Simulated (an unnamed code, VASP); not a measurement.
# Cross-check of InTe between VASP and the unnamed code

Aim: how closely do two programs agree when they are given the same cell, functional and k mesh? The cell is taken from a series of runs on this material, whose earlier steps may have relaxed, scaled, displaced or heated it; both programs get it as it stands.

Calculated with the unnamed code; plane waves, with VASP 6.6.1 beside it; LDA.

## Step 1: The structure

The structure is tetragonal, space group I4/mcm (No. 140). Conventional cell: a = 8.194 Å, b = 8.194 Å, c = 7.008 Å, α = 90.00°, β = 90.00°, γ = 90.00°. Nearest to In lie 8 Te at 3.46 Å and 2 In at 3.50 Å. Nearest to In lie 4 Te at 2.81 Å. Nearest to Te lie 6 In at 2.81 to 3.46 Å. Farther neighbours and most contacts between anions are not listed.

## Step 2: VASP: relaxation of cell and atoms, LDA

The relaxed volume is the usual yardstick between codes: in a stiff, nearly cubic crystal its relative difference is about their pressure difference at one cell divided by the bulk modulus.

Lines of VASP's logs that name or quote its potential files are left out.

Input file INCAR:

```
SYSTEM = InTe
PREC = Accurate
ENCUT = 500
EDIFF = 1E-07
NELM = 120
ISMEAR = 0
SIGMA = 0.1
LREAL = .FALSE.
ALGO = Normal
GGA = CA
NBANDS = 47
LORBIT = 11
LWAVE = .FALSE.
LCHARG = .FALSE.
ISIF = 3
IBRION = 2
NSW = 80
EDIFFG = -0.005
LASPH = .TRUE.
GGA_COMPAT = .FALSE.
NELMIN = 4
KPAR = 2
```

Input file POSCAR:

```
InTe
1.0
   -4.0971577279      4.0971577279      3.5037525835
    4.0971577279     -4.0971577279      3.5037525835
    4.0971577279      4.0971577279     -3.5037525835
In Te
4 4
Direct
    0.7500000000      0.7500000000      0.0000000000
    0.2500000000      0.2500000000      0.0000000000
    0.2500000000      0.7500000000      0.5000000000
    0.7500000000      0.2500000000      0.5000000000
    0.6898770658      0.1898770658      0.8797541316
    0.1898770658      0.3101229342      0.5000000000
    0.8101229342      0.6898770658      0.5000000000
    0.3101229342      0.8101229342      0.1202458684
```

Input file KPOINTS:

```
Automatic mesh
0
Gamma
4 4 4
0 0 0
```

PAW data sets: In_d and Te (LDA family, release 64).

Started as:

```sh
$ mpirun -np 2 vasp_std
```

Numbers of over 12 decimals in the logs are rounded to 6 here.

Output:

```text
[banner, memory and clock lines left out]
running    2 mpi-ranks, on    1 nodes
 distrk:  each k-point on    1 cores,    2 groups
 distr:  one band on    1 cores,    1 groups

 POSCAR found type information on POSCAR InTe
 POSCAR found :  2 types and       8 ions
 LDA part: xc-table for (Slater(with rela. corr.)+CA(PZ))
 , standard interpolation
 POSCAR, INCAR and KPOINTS ok, starting setup
 FFT: planning ... GRIDC
 FFT: planning ... GRID_SOFT
 FFT: planning ... GRID
 WAVECAR not read
 entering main loop
       N       E                     dE             d eps       ncg     rms          rms(c)
DAV:   1     0.728917453694E+03    0.72892E+03   -0.32213E+04  1222   0.173E+03
DAV:   2     0.711628055902E+02   -0.65775E+03   -0.64242E+03  1222   0.458E+02
DAV:   3    -0.243852975406E+02   -0.95548E+02   -0.92624E+02  1497   0.186E+02
DAV:   4    -0.301587009840E+02   -0.57734E+01   -0.57212E+01  1492   0.440E+01
DAV:   5    -0.304522246732E+02   -0.29352E+00   -0.29339E+00  1830   0.946E+00    0.116E+01
DAV:   6    -0.300965788918E+02    0.35565E+00   -0.63637E-01  1700   0.835E+00    0.722E+00
DAV:   7    -0.300460386480E+02    0.50540E-01   -0.41742E-01  1736   0.390E+00    0.930E-01
DAV:   8    -0.300374326696E+02    0.86060E-02   -0.71120E-02  1654   0.230E+00    0.884E-01
DAV:   9    -0.300371934905E+02    0.23918E-03   -0.62024E-03  1669   0.341E-01    0.383E-01
DAV:  10    -0.300370993884E+02    0.94102E-04   -0.38962E-04  1741   0.117E-01    0.211E-01
DAV:  11    -0.300370871670E+02    0.12221E-04   -0.10153E-04  1687   0.973E-02    0.458E-02
DAV:  12    -0.300370822331E+02    0.49339E-05   -0.29152E-05  1717   0.620E-02    0.204E-02
DAV:  13    -0.300370819728E+02    0.26028E-06   -0.24358E-06  1494   0.929E-03    0.113E-02
DAV:  14    -0.300370818825E+02    0.90318E-07   -0.17764E-06  1629   0.804E-03    0.238E-03
DAV:  15    -0.300370818512E+02    0.31308E-07   -0.21989E-07  1005   0.320E-03
   1 F= -.30037082E+02 E0= -.30035432E+02  d E =-.300371E+02
[...]
2 F= -.30037451E+02 E0= -.30035797E+02  d E =-.369000E-03
[...]
3 F= -.30037986E+02 E0= -.30036374E+02  d E =-.903681E-03
[...]
4 F= -.30038031E+02 E0= -.30036454E+02  d E =-.949501E-03
[...]
5 F= -.30038047E+02 E0= -.30036474E+02  d E =-.154305E-04
[...]
6 F= -.30038085E+02 E0= -.30036510E+02  d E =-.539019E-04
 curvature:  -0.65 expect dE=-0.182E-04 dE for cont linesearch -0.338E-07
 trial: gam= 0.27765 g(F)=  0.145E-04 g(S)=  0.137E-04 ort =-0.269E-05 (trialstep = 0.165E+01)
 search vector abs. value=  0.373E-04
 bond charge predicted
       N       E                     dE             d eps       ncg     rms          rms(c)
DAV:   1    -0.300381791220E+02   -0.93860E-04   -0.43065E-03  1308   0.390E-01    0.490E-02
DAV:   2    -0.300381375740E+02    0.41548E-04   -0.20647E-04  1639   0.105E-01    0.279E-02
DAV:   3    -0.300381155429E+02    0.22031E-04   -0.31323E-05  1743   0.504E-02    0.852E-03
DAV:   4    -0.300381141753E+02    0.13675E-05   -0.53330E-06  1455   0.154E-02    0.511E-03
DAV:   5    -0.300381140424E+02    0.13297E-06   -0.51397E-07  1548   0.549E-03    0.315E-03
DAV:   6    -0.300381140365E+02    0.58226E-08   -0.37845E-08   730   0.135E-03
   7 F= -.30038114E+02 E0= -.30036530E+02  d E =-.287827E-04
 trial-energy change:   -0.000029  1 .order   -0.000030   -0.000045   -0.000015
 step:   2.4831(harm=  2.4831)  dis= 0.00101  next Energy=   -30.038119 (dE=-0.340E-04)
 reached required accuracy - stopping structural energy minimisation
```

Parts of OUTCAR (step 2):

```text
ion  position               nearest neighbor table
   1  0.750  0.750  0.000-   5 3.46   8 3.46   7 3.46   6 3.46   7 3.46   6 3.46   5 3.46   8 3.46
                             2 3.50   2 3.50
   2  0.250  0.250  0.000-   5 3.46   8 3.46   6 3.46   7 3.46   6 3.46   7 3.46   8 3.46   5 3.46
                             1 3.50   1 3.50
   3  0.250  0.750  0.500-   6 2.81   7 2.81   5 2.81   8 2.81   4 3.50   4 3.50
   4  0.750  0.250  0.500-   6 2.81   7 2.81   8 2.81   5 2.81   3 3.50   3 3.50
   5  0.690  0.190  0.880-   3 2.81   4 2.81   1 3.46   2 3.46   2 3.46   1 3.46
   6  0.190  0.310  0.500-   3 2.81   4 2.81   1 3.46   2 3.46   2 3.46   1 3.46
   7  0.810  0.690  0.500-   3 2.81   4 2.81   2 3.46   1 3.46   1 3.46   2 3.46
   8  0.310  0.810  0.120-   4 2.81   3 2.81   1 3.46   2 3.46   2 3.46   1 3.46

  LATTYP: Found a body centered tetragonal cell.
 ALAT       =     8.1943154558
 C/A-ratio  =     0.8551666341

 Subroutine GETGRP returns: Found 16 space group operations
 (whereof  8 operations were pure point group operations)

The static configuration has the point symmetry C_4h.
 The point group associated with its full space group is D_4h.

 Found     13 irreducible k-points:

   k-points           NKPTS =     13   k-points in BZ     NKDIM =     13   number of bands    NBANDS=     47

   dimension x,y,z NGX =    50 NGY =   50 NGZ =   50
   dimension x,y,z NGXF=   100 NGYF=  100 NGZF=  100

   ENCUT  =  500.0 eV  36.75 Ry    6.06 a.u.  12.35 12.35 12.35*2*pi/ulx,y,z

   NELECT =      76.0000    total number of electrons

 k-points in reciprocal lattice and weights: Automatic mesh
   0.00000000  0.00000000  0.00000000       0.016
   0.25000000 -0.00000000  0.00000000       0.125
   0.50000000 -0.00000000  0.00000000       0.062
   0.25000000  0.25000000  0.00000000       0.125
   0.50000000  0.25000000  0.00000000       0.250
  -0.25000000  0.25000000  0.00000000       0.062
   0.50000000  0.50000000  0.00000000       0.031
   0.25000000  0.25000000  0.25000000       0.031
  -0.25000000  0.25000000  0.25000000       0.062
   0.50000000  0.50000000  0.25000000       0.062
  -0.25000000  0.50000000  0.25000000       0.125
  -0.25000000 -0.25000000  0.25000000       0.031
   0.50000000  0.50000000  0.50000000       0.016

 average (electrostatic) potential at core
       1 -93.8674       2 -93.8674       3 -94.5020       4 -94.5020       5 -88.6093
       6 -88.6093       7 -88.6093       8 -88.6093

 E-fermi :   6.7836

 k-point     1 :       0.0000    0.0000    0.0000
  band No.  band energies     occupation
    ...
     34       3.0193      2.00000
     35       4.9010      2.00000
     36       4.9010      2.00000
     37       5.6404      2.00000
     38       5.7805      2.00000
     39       7.9406      0.00000
     40       8.9181      0.00000
     41       9.6702      0.00000
     42      10.0515      0.00000
     43      10.0515      0.00000
    ...

 k-point     2 :       0.2500   -0.0000    0.0000
  band No.  band energies     occupation
    ...
     34       4.6483      2.00000
     35       4.8286      2.00000
     36       4.9928      2.00000
     37       5.3034      2.00000
     38       5.6653      2.00000
     39       7.6498      0.00000
     40       8.3275      0.00000
     41       8.7557      0.00000
     42       9.3144      0.00000
     43       9.4069      0.00000
    ...

 k-point     3 :       0.5000   -0.0000    0.0000
  band No.  band energies     occupation
    ...
     34       4.3212      2.00000
     35       4.9535      2.00000
     36       4.9535      2.00000
     37       5.5809      2.00000
     38       5.5809      2.00000
     39       7.5107      0.00000
     40       7.5107      0.00000
     41       8.6458      0.00000
     42       8.6458      0.00000
     43       8.8841      0.00000
    ...

  Total       -0.0103345     -0.0103345      0.0060705      0.0000000      0.0000000      0.0000000
  in kB       -0.0700741     -0.0700741      0.0411616      0.0000000      0.0000000      0.0000000
  external PRESSURE =      -0.0329956 kB  Pullay stress =       0.0000000 kB

  energy-cutoff  :      500.00
  volume of cell :      236.29
      direct lattice vectors                 reciprocal lattice vectors
    -4.112137811  4.112137811  3.493379776     0.000000000  0.121591256  0.143127868
     4.112137811 -4.112137811  3.493379776     0.121591256  0.000000000  0.143127868
     4.112137811  4.112137811 -3.493379776     0.121591256  0.121591256  0.000000000

 POSITION                                       TOTAL-FORCE (eV/Angst)
 -----------------------------------------------------------------------------------
      4.11214      4.11214      1.74669        -0.000000     -0.000000      0.000000
      4.11214      4.11214     -1.74669        -0.000000     -0.000000      0.000000
      4.11214     -0.00000      1.74669        -0.000000     -0.000000      0.000000
     -0.00000      4.11214      1.74669        -0.000000     -0.000000      0.000000
      1.55521      5.66735     -0.00000        -0.002013     -0.002013     -0.000000
      2.55693      1.55521     -0.00000         0.002013     -0.002013      0.000000
      1.55521      2.55693      3.49338        -0.002013      0.002013      0.000000
      2.55693     -1.55521      3.49338         0.002013      0.002013      0.000000
 -----------------------------------------------------------------------------------
    total drift:                               -0.000000     -0.000000     -0.000000

  FREE ENERGIE OF THE ION-ELECTRON SYSTEM (eV)
  ---------------------------------------------------
  free  energy   TOTEN  =       -30.0381140365 eV

  energy  without entropy=      -30.0349461237  energy(sigma->0) =      -30.03653008

 reached required accuracy - stopping structural energy minimisation

 total charge
# of ion       s       p       d       tot
------------------------------------------
    1        1.151   0.275   9.849  11.274
    2        1.151   0.275   9.849  11.274
    3        0.883   0.662   9.890  11.434
    4        0.883   0.662   9.890  11.434
    5        1.394   1.976   0.030   3.400
    6        1.394   1.976   0.030   3.400
    7        1.394   1.976   0.030   3.400
    8        1.394   1.976   0.030   3.400
--------------------------------------------------
tot          9.645   9.775  39.596  59.015

[... 3 further parts left out ...]
```

CONTCAR:

```
InTe
   1.00000000000000
    -4.1121378110242484    4.1121378110242484    3.4933797758626581
     4.1121378110242484   -4.1121378110242484    3.4933797758626581
     4.1121378110242484    4.1121378110242484   -3.4933797758626581
  In              Te
     4     4
Direct
     0.7500000000000000    0.7500000000000000    1.0000000000000000
     0.2500000000000000    0.2500000000000000    1.0000000000000000
     0.2500000000000000    0.7500000000000000    0.5000000000000000
     0.7500000000000000    0.2500000000000000    0.5000000000000000
     0.6891000229359844    0.1891000229359842    0.8782000458719756
     0.1891000229359842    0.3108999770640157    0.5000000000000000
     0.8108999770640156    0.6891000229359844    0.5000000000000000
     0.3108999770640157    0.8108999770640156    0.1217999541280244
```

The k-mesh is coarse for a metal. The run keeps the 16 symmetry operations of its start, so it cannot find a distortion of lower symmetry.

## Step 3: unnamed code: relaxation of cell and atoms, LDA

The unnamed code runs on its default PAW (the set named soft_2) files.

The same cell, functional (in two slightly different forms), mesh and smearing now go to the unnamed code.

Input file input.yaml:

```yaml
crystal:
  lattice:
    - [-4.0971577279, 4.0971577279, 3.5037525835]
    - [4.0971577279, -4.0971577279, 3.5037525835]
    - [4.0971577279, 4.0971577279, -3.5037525835]
  atoms:
    - { symbol: In, position: [0.75, 0.75, 0.0] }
    - { symbol: In, position: [0.25, 0.25, 0.0] }
    - { symbol: In, position: [0.25, 0.75, 0.5] }
    - { symbol: In, position: [0.75, 0.25, 0.5] }
    - { symbol: Te, position: [0.6898770658, 0.1898770658, 0.8797541316] }
    - { symbol: Te, position: [0.1898770658, 0.3101229342, 0.5] }
    - { symbol: Te, position: [0.8101229342, 0.6898770658, 0.5] }
    - { symbol: Te, position: [0.3101229342, 0.8101229342, 0.1202458684] }
kpoints:
  mp_grid: { grid: [4, 4, 4] }
hamiltonian:
  xc: lda
scf:
  occupations: { method: gaussian, width: 0.1 }
output:
  forces: true
  stress: true
  eigenvalues: true
basis:
  ecutwfc: 260.0
relax:
  adjacent_minimum: "off"
  f_tol: 0.005
  max_steps: 80
  cell: { stress_tol: 0.05 }
```

Started as:

```sh
$ dft run input.yaml --threads 16 --pin off --max-ram 61440MiB --backend cuda --events-out ev --progress --plain --runs-dir out --max-vram 78GiB
```

Output:

```text
Warning: basis.ecutwfc = 260 eV is below the records' recommended 420 eV, and the density's cutoff is lower with it unless basis.ecutrho_ratio is high enough to keep the records' density cutoff: compare with a run at a higher cutoff
Engine: dft, aarch64-unknown-linux-gnu
Pseudopotentials: kind: paw
Pseudopotential: In, paw, valence charge 13, recommended cutoff 420 eV (normal), In.paw
Pseudopotential: Te, paw, valence charge 16, recommended cutoff 420 eV (normal), Te.paw
Functional definition: SPW92
  exchange = slater_x
  correlation = pw_c
device memory: the entry about to start is reckoned to put 14.7 GiB on a device that reports 163.3 GiB free (of which the cap on the GPU budget leaves the run 78.0 GiB)
GPU FFT provider: cuFFT
GPU libraries: cuBLAS 13.8.1, cuFFT 12.4.0, cuSOLVER 12.3.2
GPU matrix products: emulated (plane waves: as basis.precision tells), large ones in fixed point in workspaces of 1.00 GiB
[...]
Basis set: ecut = 260 eV, 2241 PW (Γ)
[...]
k-points: 13 of 64
[...]
- { symbol: In, position: [0.250000, 0.250000, 0.0] }
    - { symbol: In, position: [0.25, 0.750000, 0.5] }
    - { symbol: In, position: [0.750000, 0.25, 0.5] }
    - { symbol: Te, position: [0.689877, 0.189877, 0.879754] }
    - { symbol: Te, position: [0.189877, 0.3101229342, 0.5] }
    - { symbol: Te, position: [0.8101229342, 0.6898770658, 0.5] }
    - { symbol: Te, position: [0.310123, 0.8101229342, 0.120246] }
```

Elapsed: 1.3 s, on 1 × NVIDIA GB200 (shared by up to 2 runs) with 16 threads of Arm Neoverse V2, shared host; peak memory 1.1 GiB.

## Step 4: Comparison

Known differences besides the potentials themselves: the two LDA forms differ slightly; the data sets hold 116 valence electrons in the unnamed code (on its default PAW (the set named soft_2) files) and 76 in VASP; the cutoff is 260 eV in the unnamed code and 500 eV in VASP; VASP's log shows a relativistic correction to its local exchange, the unnamed code's none; the unnamed code's log warns that its cutoff lies below the recommended one. Total energies have different zeros and are not compared.

Both answers:

| quantity | unnamed code | VASP | difference |
| --- | --- | --- | --- |
| volume (Å³) | 235.27 | 236.29 | -0.43 % |
| edge a after relaxation, in the typed setting (Å) | 6.771 | 6.784 | -0.19 % |

## Step 5: What came out

| Property | Result |
| --- | --- |
| difference in volume (relaxation of cell and atoms, LDA) | -0.43 % |

What this shows: The difference in volume is -0.43 % (relaxation of cell and atoms, LDA), within the 1.2 % picked in this series as the mark of a large difference, as far as the stopping tolerances let one tell. The data sets hold unlike numbers of valence electrons (116 in the unnamed code and 76 in VASP), so part of the differences may come from the potentials. 1 further pair of this series is not shown here. Such differences can come from data sets, numerical settings and the points named under the comparisons, not from the functional's error against experiment.

[Lines on the potential files, build, host, timing and source positions are cut from VASP's logs without a mark.]

[Logs are printed without paths, hosts, clocks, repeated set-up lines and the standing remarks that a program may print on its own settings, such as how far it seeks lower states.]

[Hosts, paths, dates, database ids (printed as entryN), source tags and the programs' standing remarks are cut or masked in the printed files.]

[VASP runs that did not converge can be left out without a line of their own.]
